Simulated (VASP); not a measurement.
# TiSb2 (I4/mcm) in VASP: further runs

The runs below take TiSb2 through single point, with PBEsol.

Program: VASP 6.6.1. These are calculated values, not measurements. Logs are shortened: lines on timing, memory, paths and dates and some standing lists are left out, and cuts for length are marked.

### Step 1. The cell of the first run

It takes space group I4/mcm (No. 140, tetragonal). The conventional cell has a = 6.635 Å, b = 6.635 Å, c = 5.714 Å, α = 90.00°, β = 90.00°, γ = 90.00°. Within 3.8 Å of Ti (site symmetry 422) lie 2 Ti at 2.86 Å and 8 Sb at 2.89 Å. Sb (site symmetry m2m) has 11 Sb at 2.87 to 3.56 Å and 4 Ti at 2.89 Å within 3.8 Å.

### Step 2. Single point, PBEsol

INCAR reads:

```
PREC = Accurate
ENCUT = 520
EDIFF = 1E-6
ISMEAR = 0
SIGMA = 0.1
LREAL = F
LASPH = T
NELM = 100
ALGO = Normal
ISIF = 2
LWAVE = F
LCHARG = T
GGA = PS
LELF = T
LVHAR = T
NBANDS = 31
```

KPOINTS reads:

```
regular mesh
0
Gamma
  8 8 8
```

POSCAR reads:

```
TiSb2
1.0
   -3.3175195203      3.3175195203      2.8570258183
    3.3175195203     -3.3175195203      2.8570258183
    3.3175195203      3.3175195203     -2.8570258183
Ti Sb
2 4
Direct
    0.2500000000      0.2500000000      0.0000000000
    0.7500000000      0.7500000000      0.0000000000
    0.6530026771      0.1530026771      0.8060053543
    0.1530026771      0.3469973229      0.5000000000
    0.3469973229      0.8469973229      0.1939946457
    0.8469973229      0.6530026771      0.5000000000
```

Potentials or basis: VASP PAW PBE potentials, release 64 (Ti_sv, Sb).

Command:

```sh
> cat potpaw_PBE.64/Ti_sv/POTCAR potpaw_PBE.64/Sb/POTCAR > POTCAR
> mpirun -np 1 vasp_std > vasp.out
```

OUTCAR:

```text
PREC = Accurate
   ENCUT = 520
   EDIFF = 1E-6
   ISMEAR = 0
   LREAL = F
   LASPH = T
   NELM = 100
   ISIF = 2
   GGA = PS

 ion  position               nearest neighbor table
   1  0.250  0.250  0.000-   2 2.86   2 2.86   5 2.89   3 2.89   3 2.89   5 2.89   4 2.89   6 2.89
                             4 2.89   6 2.89
   2  0.750  0.750  0.000-   1 2.86   1 2.86   5 2.89   3 2.89   3 2.89   5 2.89   6 2.89   4 2.89
                             4 2.89   6 2.89
   3  0.653  0.153  0.806-   5 2.87   2 2.89   1 2.89   2 2.89   1 2.89   5 3.39   5 3.39   4 3.50
                             6 3.50   6 3.50   4 3.50   4 3.56   6 3.56   6 3.56   4 3.56
   4  0.153  0.347  0.500-   6 2.87   1 2.89   2 2.89   1 2.89   2 2.89   6 3.39   6 3.39   3 3.50
                             5 3.50   3 3.50   5 3.50   3 3.56   5 3.56   5 3.56   3 3.56
   5  0.347  0.847  0.194-   3 2.87   1 2.89   2 2.89   1 2.89   2 2.89   3 3.39   3 3.39   6 3.50
                             4 3.50   6 3.50   4 3.50   6 3.56   4 3.56   6 3.56   4 3.56
   6  0.847  0.653  0.500-   4 2.87   2 2.89   1 2.89   2 2.89   1 2.89   4 3.39   4 3.39   3 3.50
                             5 3.50   3 3.50   5 3.50   3 3.56   5 3.56   3 3.56   5 3.56

  LATTYP: Found a body centered tetragonal cell.
 ALAT       =     6.6350390406
 C/A-ratio  =     0.8611933708

  Lattice vectors:

 A1 = (  -3.3175195203,   3.3175195203,   2.8570258183)
 A2 = (   3.3175195203,  -3.3175195203,   2.8570258183)
 A3 = (   3.3175195203,   3.3175195203,  -2.8570258183)

Analysis of symmetry for initial positions (statically):
=====================================================================
 Subroutine PRICEL returns:
 Original cell was already a primitive cell.

 Routine SETGRP: Setting up the symmetry group for a
 body centered tetragonal supercell.

 Subroutine GETGRP returns: Found 16 space group operations
 (whereof  8 operations were pure point group operations)
 out of a pool of 16 trial point group operations.

The static configuration has the point symmetry C_4h.
 The point group associated with its full space group is D_4h.

Analysis of symmetry for dynamics (positions and initial velocities):
=====================================================================
 Subroutine PRICEL returns:
 Original cell was already a primitive cell.

 Routine SETGRP: Setting up the symmetry group for a
 body centered tetragonal supercell.

 Subroutine GETGRP returns: Found 16 space group operations
 (whereof  8 operations were pure point group operations)
 out of a pool of 16 trial point group operations.

The dynamic configuration has the point symmetry C_4h.
 The point group associated with its full space group is D_4h.

 Subroutine INISYM returns: Found 16 space group operations
 (whereof  8 operations are pure point group operations),
 and found     1 'primitive' translations

----------------------------------------------------------------------------------------

                                     Primitive cell

  volume of cell :     125.7770

  direct lattice vectors                    reciprocal lattice vectors
    -3.317519520  3.317519520  2.857025818     0.000000000  0.150715014  0.175007169
     3.317519520 -3.317519520  2.857025818     0.150715014  0.000000000  0.175007169
     3.317519520  3.317519520 -2.857025818     0.150715014  0.150715014  0.000000000

  length of vectors
     5.493129168  5.493129168  5.493129168     0.230960006  0.230960006  0.213143216

  position of ions in fractional coordinates (direct lattice)
     0.250000000  0.250000000  0.000000000
     0.750000000  0.750000000  0.000000000
     0.653002677  0.153002677  0.806005354
     0.153002677  0.346997323  0.500000000
     0.346997323  0.846997323  0.193994646
     0.846997323  0.653002677  0.500000000

  ion indices of the primitive-cell ions
   primitive index   ion index
                 1           1
                 2           2
                 3           3
                 4           4
                 5           5
                 6           6

----------------------------------------------------------------------------------------

 KPOINTS: regular mesh

Automatic generation of k-mesh.
 Grid dimensions read from file:
 generate k-points for:    8    8    8

 Generating k-lattice:

  Cartesian coordinates                     Fractional coordinates (reciprocal lattice)
     0.000000000  0.018839377  0.021875896     0.125000000  0.000000000  0.000000000
     0.018839377  0.000000000  0.021875896     0.000000000  0.125000000  0.000000000
     0.018839377  0.018839377  0.000000000     0.000000000  0.000000000  0.125000000

  Length of vectors
     0.028870001  0.028870001  0.026642902

  Shift w.r.t. Gamma in fractional coordinates (k-lattice)
     0.000000000  0.000000000  0.000000000

 Subroutine IBZKPT returns following result:
 ===========================================

 Found     59 irreducible k-points:

 Following reciprocal coordinates:
            Coordinates               Weight
  0.000000  0.000000  0.000000      1.000000
  0.125000 -0.000000  0.000000      8.000000
  0.250000 -0.000000  0.000000      8.000000
  0.375000 -0.000000  0.000000      8.000000
  0.500000 -0.000000  0.000000      4.000000
  0.125000  0.125000  0.000000      8.000000
[... 16 lines left out ...]
  0.250000  0.125000  0.125000     16.000000
  0.375000  0.125000  0.125000      8.000000
 [... further k-points ...]
   k-points           NKPTS =     59   k-points in BZ     NKDIM =     59   number of bands    NBANDS=     31
   number of dos      NEDOS =    301   number of ions     NIONS =      6
   total plane-waves  NPLWV =  74088
   dimension x,y,z NGX =    42 NGY =   42 NGZ =   42
   dimension x,y,z NGXF=    84 NGYF=   84 NGZF=   84
   ions per type =               2   4
   NGX,Y,Z   is equivalent  to a cutoff of  12.71, 12.71, 12.71 a.u.
   NGXF,Y,Z  is equivalent  to a cutoff of  25.42, 25.42, 25.42 a.u.
 SYSTEM =  unknown system
   PREC   = accura    normal or accurate (medium, high low for compatibility)
   ISTART =      0    job   : 0-new  1-cont  2-samecut
   ICHARG =      2    charge: 1-file 2-atom 10-const
   ISPIN  =      1    spin polarized calculation?
   LNONCOLLINEAR =      F non collinear calculations
   LSORBIT =      F    spin-orbit coupling
   LASPH  =      T    aspherical Exc in radial PAW
   ENCUT  =  520.0 eV  38.22 Ry    6.18 a.u.  10.21 10.21 10.21*2*pi/ulx,y,z
   NELM   =    100;   NELMIN=  2; NELMDL= -5     # of ELM steps
   EDIFF  = 0.1E-05   stopping-criterion for ELM
   LREAL  =      F    real-space projection
   EDIFFG = 0.1E-04   stopping-criterion for IOM
   NSW    =      0    number of steps for IOM
   IBRION =     -1    ionic relax: 0-MD 1-quasi-New 2-CG
   NFREE  =      0    steps in history (QN), initial steepest desc. (CG)
   ISIF   =      2    stress and relaxation
   ISYM   =      2    0-nonsym 1-usesym 2-fastsym
   POTIM  = 0.5000    time-step for ionic-motion
   TEBEG  =    0.0;   TEEND  =   0.0 temperature during run
   PSTRESS=    0.0 pullay stress
   NELECT =      44.0000    total number of electrons
   NUPDOWN=      -1.0000    fix difference up-down
   EMIN   =  10.00;   EMAX   =-10.00  energy-range for DOS
   EFERMI =   0.00;   METHOD = LEGACY
   ISMEAR =     0;   SIGMA  =   0.10  broadening in eV -4-tet -1-fermi 0-gaus
   EFERMI_NEDOS =   21; number of points for ismear=-14 and -15
   IALGO  =     38    algorithm
   IMIX   =      4    mixing-type and parameters
     AMIX     =   0.40;   BMIX     =  1.00
     AMIX_MAG =   1.60;   BMIX_MAG =  1.00
  volume/ion in A,a.u.               =      20.96       141.46
  Fermi-wavevector in a.u.,A,eV,Ry     =   1.153521  2.179838 18.104044  1.330610
  Thomas-Fermi vector in A             =   2.290164
   LORBIT       =      0    0 simple, 1 ext, 2 COOP (PROOUT), +10 PAW based schemes
   GGA     = PS    functional components
   LHFCALC =     F    Hartree Fock is set to
   AEXX    =    0.0000 exact exchange contribution
   IVDW    =     0    specifies the selected vdW correction
   LEPSILON=     F    determine dielectric tensor
   LRPA    =     F    only Hartree local field effects (RPA)
 non-spin polarized calculation
 Gauss-broadening in eV      SIGMA  =   0.10
  energy-cutoff  :      520.00
  volume of cell :      125.78
 maximum number of plane-waves:      3442
 NGX is ok and might be reduce to    42
   NGX = 21   NGY = 21   NGZ = 21

 number of electron      44.0000005 magnetization

 Free energy of the ion-electron system (eV)
  ---------------------------------------------------
  ext. energy  EPLUGINS =         0.00000000
  ---------------------------------------------------
  free energy    TOTEN  =       -37.73986552 eV

  energy without entropy =      -37.73210568  energy(sigma->0) =      -37.73598560

 E-fermi :   9.9391     XC(G=0): -11.1909

 val. band max:        9.7746688318   @ k =  -0.2500  -0.2500   0.2500
 cond. band min:       9.9446051618   @ k =   0.3750   0.2500   0.1250
 fundamental gap:      0.1699363300
 Fermi energy:         9.9390996872

 k-point     1 :       0.0000    0.0000    0.0000
  band No.  band energies     occupation
      1     -46.7973      2.00000
      2     -46.7452      2.00000
      3     -23.3267      2.00000
      4     -23.2314      2.00000
      5     -23.2314      2.00000
      6     -23.1803      2.00000
[... 23 lines left out ...]
     30      12.4377      0.00000
     31      13.5559      0.00000

 k-point     2 :       0.1250   -0.0000    0.0000
  band No.  band energies     occupation
      1     -46.7953      2.00000
      2     -46.7472      2.00000
      3     -23.3108      2.00000
      4     -23.2296      2.00000
      5     -23.2295      2.00000
      6     -23.1823      2.00000
[... 23 lines left out ...]
     30      12.4051      0.00000
     31      13.2529      0.00000

 k-point     3 :       0.2500   -0.0000    0.0000
  band No.  band energies     occupation
      1     -46.7897      2.00000
      2     -46.7529      2.00000
      3     -23.2651      2.00000
      4     -23.2242      2.00000
      5     -23.2242      2.00000
      6     -23.1880      2.00000
[... 703 lines left out ...]
     30      12.4497      0.00000
     31      12.7086      0.00000

 k-point    24 :       0.3750    0.1250    0.1250
  band No.  band energies     occupation
      1     -46.7713      2.00000
      2     -46.7713      2.00000
      3     -23.2081      2.00000
      4     -23.2081      2.00000
      5     -23.2046      2.00000
      6     -23.2046      2.00000
[... 23 lines left out ...]
     30      12.2525      0.00000
     31      12.8652      0.00000

 [... further k-points ...]

------------------------ aborting loop because EDIFF is reached ----------------------------------------

  FORCE on cell =-STRESS in cart. coord.  units (eV):
  Direction    XX          YY          ZZ          XY          YZ          ZX
  --------------------------------------------------------------------------------------
  -------------------------------------------------------------------------------------
  Total        0.1165988      0.1165988      0.0225022      0.0000000      0.0000000      0.0000000
  in kB        1.4852642      1.4852642      0.2866388      0.0000000      0.0000000      0.0000000
  external PRESSURE =       1.0857224 kB  Pullay stress =       0.0000000 kB

 VOLUME and BASIS-vectors are now :
 -----------------------------------------------------------------------------
  energy-cutoff  :      520.00
  volume of cell :      125.78
      direct lattice vectors                 reciprocal lattice vectors
    -3.317519520  3.317519520  2.857025818     0.000000000  0.150715014  0.175007169
     3.317519520 -3.317519520  2.857025818     0.150715014  0.000000000  0.175007169
     3.317519520  3.317519520 -2.857025818     0.150715014  0.150715014  0.000000000

 POSITION                                       TOTAL-FORCE (eV/Angst)
 -----------------------------------------------------------------------------------
      0.00000      0.00000      1.42851         0.000000     -0.000000      0.000000
      0.00000      0.00000      4.28554         0.000000      0.000000      0.000000
      1.01518      4.33270     -0.00000         0.010514      0.010514     -0.000000
      2.30234      1.01518      0.00000        -0.010514      0.010514      0.000000
      2.30234     -1.01518      2.85703        -0.010514     -0.010514      0.000000
      1.01518      2.30234      2.85703         0.010514     -0.010514      0.000000
 -----------------------------------------------------------------------------------
    total drift:                               -0.000000      0.000000      0.000000

  FREE ENERGIE OF THE ION-ELECTRON SYSTEM (eV)
  ---------------------------------------------------
  free  energy   TOTEN  =       -37.7398655201 eV

  energy  without entropy=      -37.7321056783  energy(sigma->0) =      -37.73598560
```

It took 2.3 min on 1 thread of Intel Xeon 6975P-C (Granite Rapids), shared host; peak memory 0.37 GiB.

What came out:

```yaml
Free_energy: -37.7399 eV
Pressure: 0.1 GPa
Largest_force: 0.015 eV/Å
Band_gap_on_the_k_mesh: zero (band 22 reaches 10.52 eV, above the bottom of band 23 at 9.94 eV)
```

Forces in eV/Å, atoms in the order of the input:
```
Ti   0.000  0.000  0.000
Ti   0.000  0.000  0.000
Sb   0.011  0.011  0.000
Sb  -0.011  0.011  0.000
Sb  -0.011 -0.011  0.000
Sb   0.011 -0.011  0.000
```

Levels at points of the mesh, in eV from the Fermi level:
```csv
k point,band 18,band 19,band 20,band 21,band 22,band 23,band 24,band 25,band 26,band 27
"(0.00, 0.00, 0.00)",-3.12,-3.12,-2.48,-1.73,-0.93,0.36,0.80,1.45,1.45,1.84
"(0.50, 0.00, 0.00)",-2.00,-1.27,-1.27,-0.60,-0.60,0.49,0.49,0.98,0.98,1.87
"(0.50, 0.50, 0.00)",-2.72,-2.50,-1.95,-0.77,-0.68,0.31,0.68,1.09,1.86,2.02
"(0.50, 0.50, 0.50)",-2.10,-0.67,-0.59,-0.54,0.58,0.58,0.64,0.77,1.98,1.98
```

Caveat: the PAW data sets were made with another functional, which shifts forces and pressure a little; spin-orbit coupling is left out, which moves the levels of the heavy elements.

### Step 3. Single point, PBEsol (volume scaled by 1.03, then relaxed in part)

INCAR reads:

```
PREC = Accurate
ENCUT = 520
EDIFF = 1E-6
ISMEAR = 0
SIGMA = 0.1
LREAL = False
LASPH = True
NELM = 60
ALGO = Normal
ISIF = 2
LWAVE = False
LCHARG = False
GGA = PS
NBANDS = 31
```

KPOINTS reads:

```
Automatic mesh
0
Gamma
  8 8 8
```

POSCAR reads:

```
TiSb2
1.0
   -3.3456371287      3.3456371287      2.8934813891
    3.3456371287     -3.3456371287      2.8934813891
    3.3456371287      3.3456371287     -2.8934813891
Ti Sb
2 4
Direct
    0.2500000000      0.2500000000      0.0000000000
    0.7500000000      0.7500000000      0.0000000000
    0.6528671728      0.1528671728      0.8057343456
    0.1528671728      0.3471328272      0.5000000000
    0.3471328272      0.8471328272      0.1942656544
    0.8471328272      0.6528671728      0.5000000000
```

Potentials or basis: VASP PAW PBE potentials, release 64 (Ti_sv, Sb).

Command:

```sh
> cat potpaw_PBE.64/Ti_sv/POTCAR potpaw_PBE.64/Sb/POTCAR > POTCAR
> mpirun -np 1 vasp_std > vasp.out
```

Wall time 2.3 min (1 thread of Intel Xeon 6975P-C (Granite Rapids), shared host); peak memory 0.38 GiB.

It converged, with:

| Quantity | Value |
| --- | --- |
| Free energy | -37.7095 eV |
| Pressure | -2.6 GPa |
| Largest force | 0.009 eV/Å |
| Band gap on the k mesh | zero (band 22 reaches 10.10 eV, above the bottom of band 23 at 9.54 eV) |

Forces on the atoms (eV/Å):
```
Ti   0.000  0.000  0.000
Ti   0.000  0.000  0.000
Sb   0.007  0.007  0.000
Sb  -0.007  0.007  0.000
Sb  -0.007 -0.007  0.000
Sb   0.007 -0.007  0.000
```

Stress tensor (GPa, compression positive):
```
-2.59  0.00  0.00
 0.00 -2.59  0.00
 0.00  0.00 -2.73
```

Levels at points of the mesh, in eV from the Fermi level:
```csv
k point,band 18,band 19,band 20,band 21,band 22,band 23,band 24,band 25,band 26,band 27
"(0.00, 0.00, 0.00)",-3.01,-3.01,-2.47,-1.64,-0.88,0.35,0.78,1.38,1.38,1.76
"(0.50, 0.00, 0.00)",-1.97,-1.24,-1.24,-0.58,-0.58,0.47,0.47,0.95,0.95,1.79
"(0.50, 0.50, 0.00)",-2.63,-2.43,-1.93,-0.72,-0.64,0.26,0.67,1.03,1.78,1.93
"(0.50, 0.50, 0.50)",-2.02,-0.70,-0.54,-0.50,0.57,0.57,0.63,0.75,1.92,1.92
```

Caveat: the PAW data sets were made with another functional, which shifts forces and pressure a little; spin-orbit coupling is left out, which moves the levels of the heavy elements.

### Step 4. Single point, PBEsol (volume scaled by 1.06, then relaxed in part)

INCAR reads:

```
PREC = Accurate
ENCUT = 520
EDIFF = 1E-7
ISMEAR = 0
SIGMA = 0.1
LREAL = F
LASPH = T
NELM = 80
ALGO = Normal
ISIF = 2
LWAVE = F
LCHARG = F
GGA = PS
NBANDS = 31
```

KPOINTS reads:

```
regular mesh
0
Gamma
  8 8 8
```

POSCAR reads:

```
TiSb2
1.0
   -3.3735046351      3.3735046351      2.9287640278
    3.3735046351     -3.3735046351      2.9287640278
    3.3735046351      3.3735046351     -2.9287640278
Ti Sb
2 4
Direct
    0.2500000000      0.2500000000      0.0000000000
    0.7500000000      0.7500000000      0.0000000000
    0.6526973905      0.1526973905      0.8053947811
    0.1526973905      0.3473026095      0.5000000000
    0.3473026095      0.8473026095      0.1946052189
    0.8473026095      0.6526973905      0.5000000000
```

Command:

```sh
> cat potpaw_PBE.64/Ti_sv/POTCAR potpaw_PBE.64/Sb/POTCAR > POTCAR
> mpirun -np 1 vasp_std > vasp.out
```

It took 2.4 min on 1 thread of Intel Xeon 6975P-C (Granite Rapids), shared host; peak memory 0.37 GiB.

The run converged. Its results:

- Free energy: -37.6195 eV
- Pressure: -5.0 GPa
- Largest force: 0.008 eV/Å
- Band gap on the k mesh: zero (band 22 reaches 9.70 eV, above the bottom of band 23 at 9.15 eV)

Forces in eV/Å, atoms in the order of the input:
```
Ti   0.000  0.000  0.000
Ti   0.000  0.000  0.000
Sb   0.006  0.006  0.000
Sb  -0.006  0.006  0.000
Sb  -0.006 -0.006  0.000
Sb   0.006 -0.006  0.000
```

Stress tensor (GPa, compression positive):
```
-4.91  0.00  0.00
 0.00 -4.91  0.00
 0.00  0.00 -5.04
```

Levels at points of the mesh, in eV from the Fermi level:
| k point | band 19 | band 20 | band 21 | band 22 | band 23 | band 24 | band 25 | band 26 |
| --- | --- | --- | --- | --- | --- | --- | --- | --- |
| (0.00, 0.00, 0.00) | -2.91 | -2.45 | -1.57 | -0.83 | 0.35 | 0.76 | 1.31 | 1.31 |
| (0.50, 0.00, 0.00) | -1.20 | -1.20 | -0.57 | -0.57 | 0.46 | 0.46 | 0.92 | 0.92 |
| (0.50, 0.50, 0.00) | -2.36 | -1.90 | -0.67 | -0.61 | 0.22 | 0.65 | 0.97 | 1.70 |
| (0.50, 0.50, 0.50) | -0.72 | -0.50 | -0.47 | 0.55 | 0.55 | 0.62 | 0.74 | 1.87 |

Caveat: the PAW data sets were made with another functional, which shifts forces and pressure a little; spin-orbit coupling is left out, which moves the levels of the heavy elements.

### Step 5. The runs side by side

| cell | gap on the mesh (eV) | pressure (GPa) | largest force (eV/Å) |
| --- | --- | --- | --- |
| a = 5.493 Å, angles 105.7, 105.7, 117.3°, 6 atoms | none | 0.1 | 0.01 |
| a = 5.546 Å, angles 105.8, 105.8, 117.1°, 6 atoms | none | -2.6 | 0.01 |
| a = 5.598 Å, angles 105.9, 105.9, 116.9°, 6 atoms | none | -5.0 | 0.01 |

Alike in all rows: task single point; level PBEsol; potentials or basis VASP PAW PBE potentials, release 64 (Ti_sv, Sb); no spin polarisation; k mesh 8 × 8 × 8; cutoff (eV) 520; smearing gaussian 0.1 eV.

Caveats: the PAW data sets were made with another functional, which shifts forces and pressure a little; spin-orbit coupling is left out, which moves the levels of the heavy elements.

Absolute energies hang on the potentials; compare differences alone.
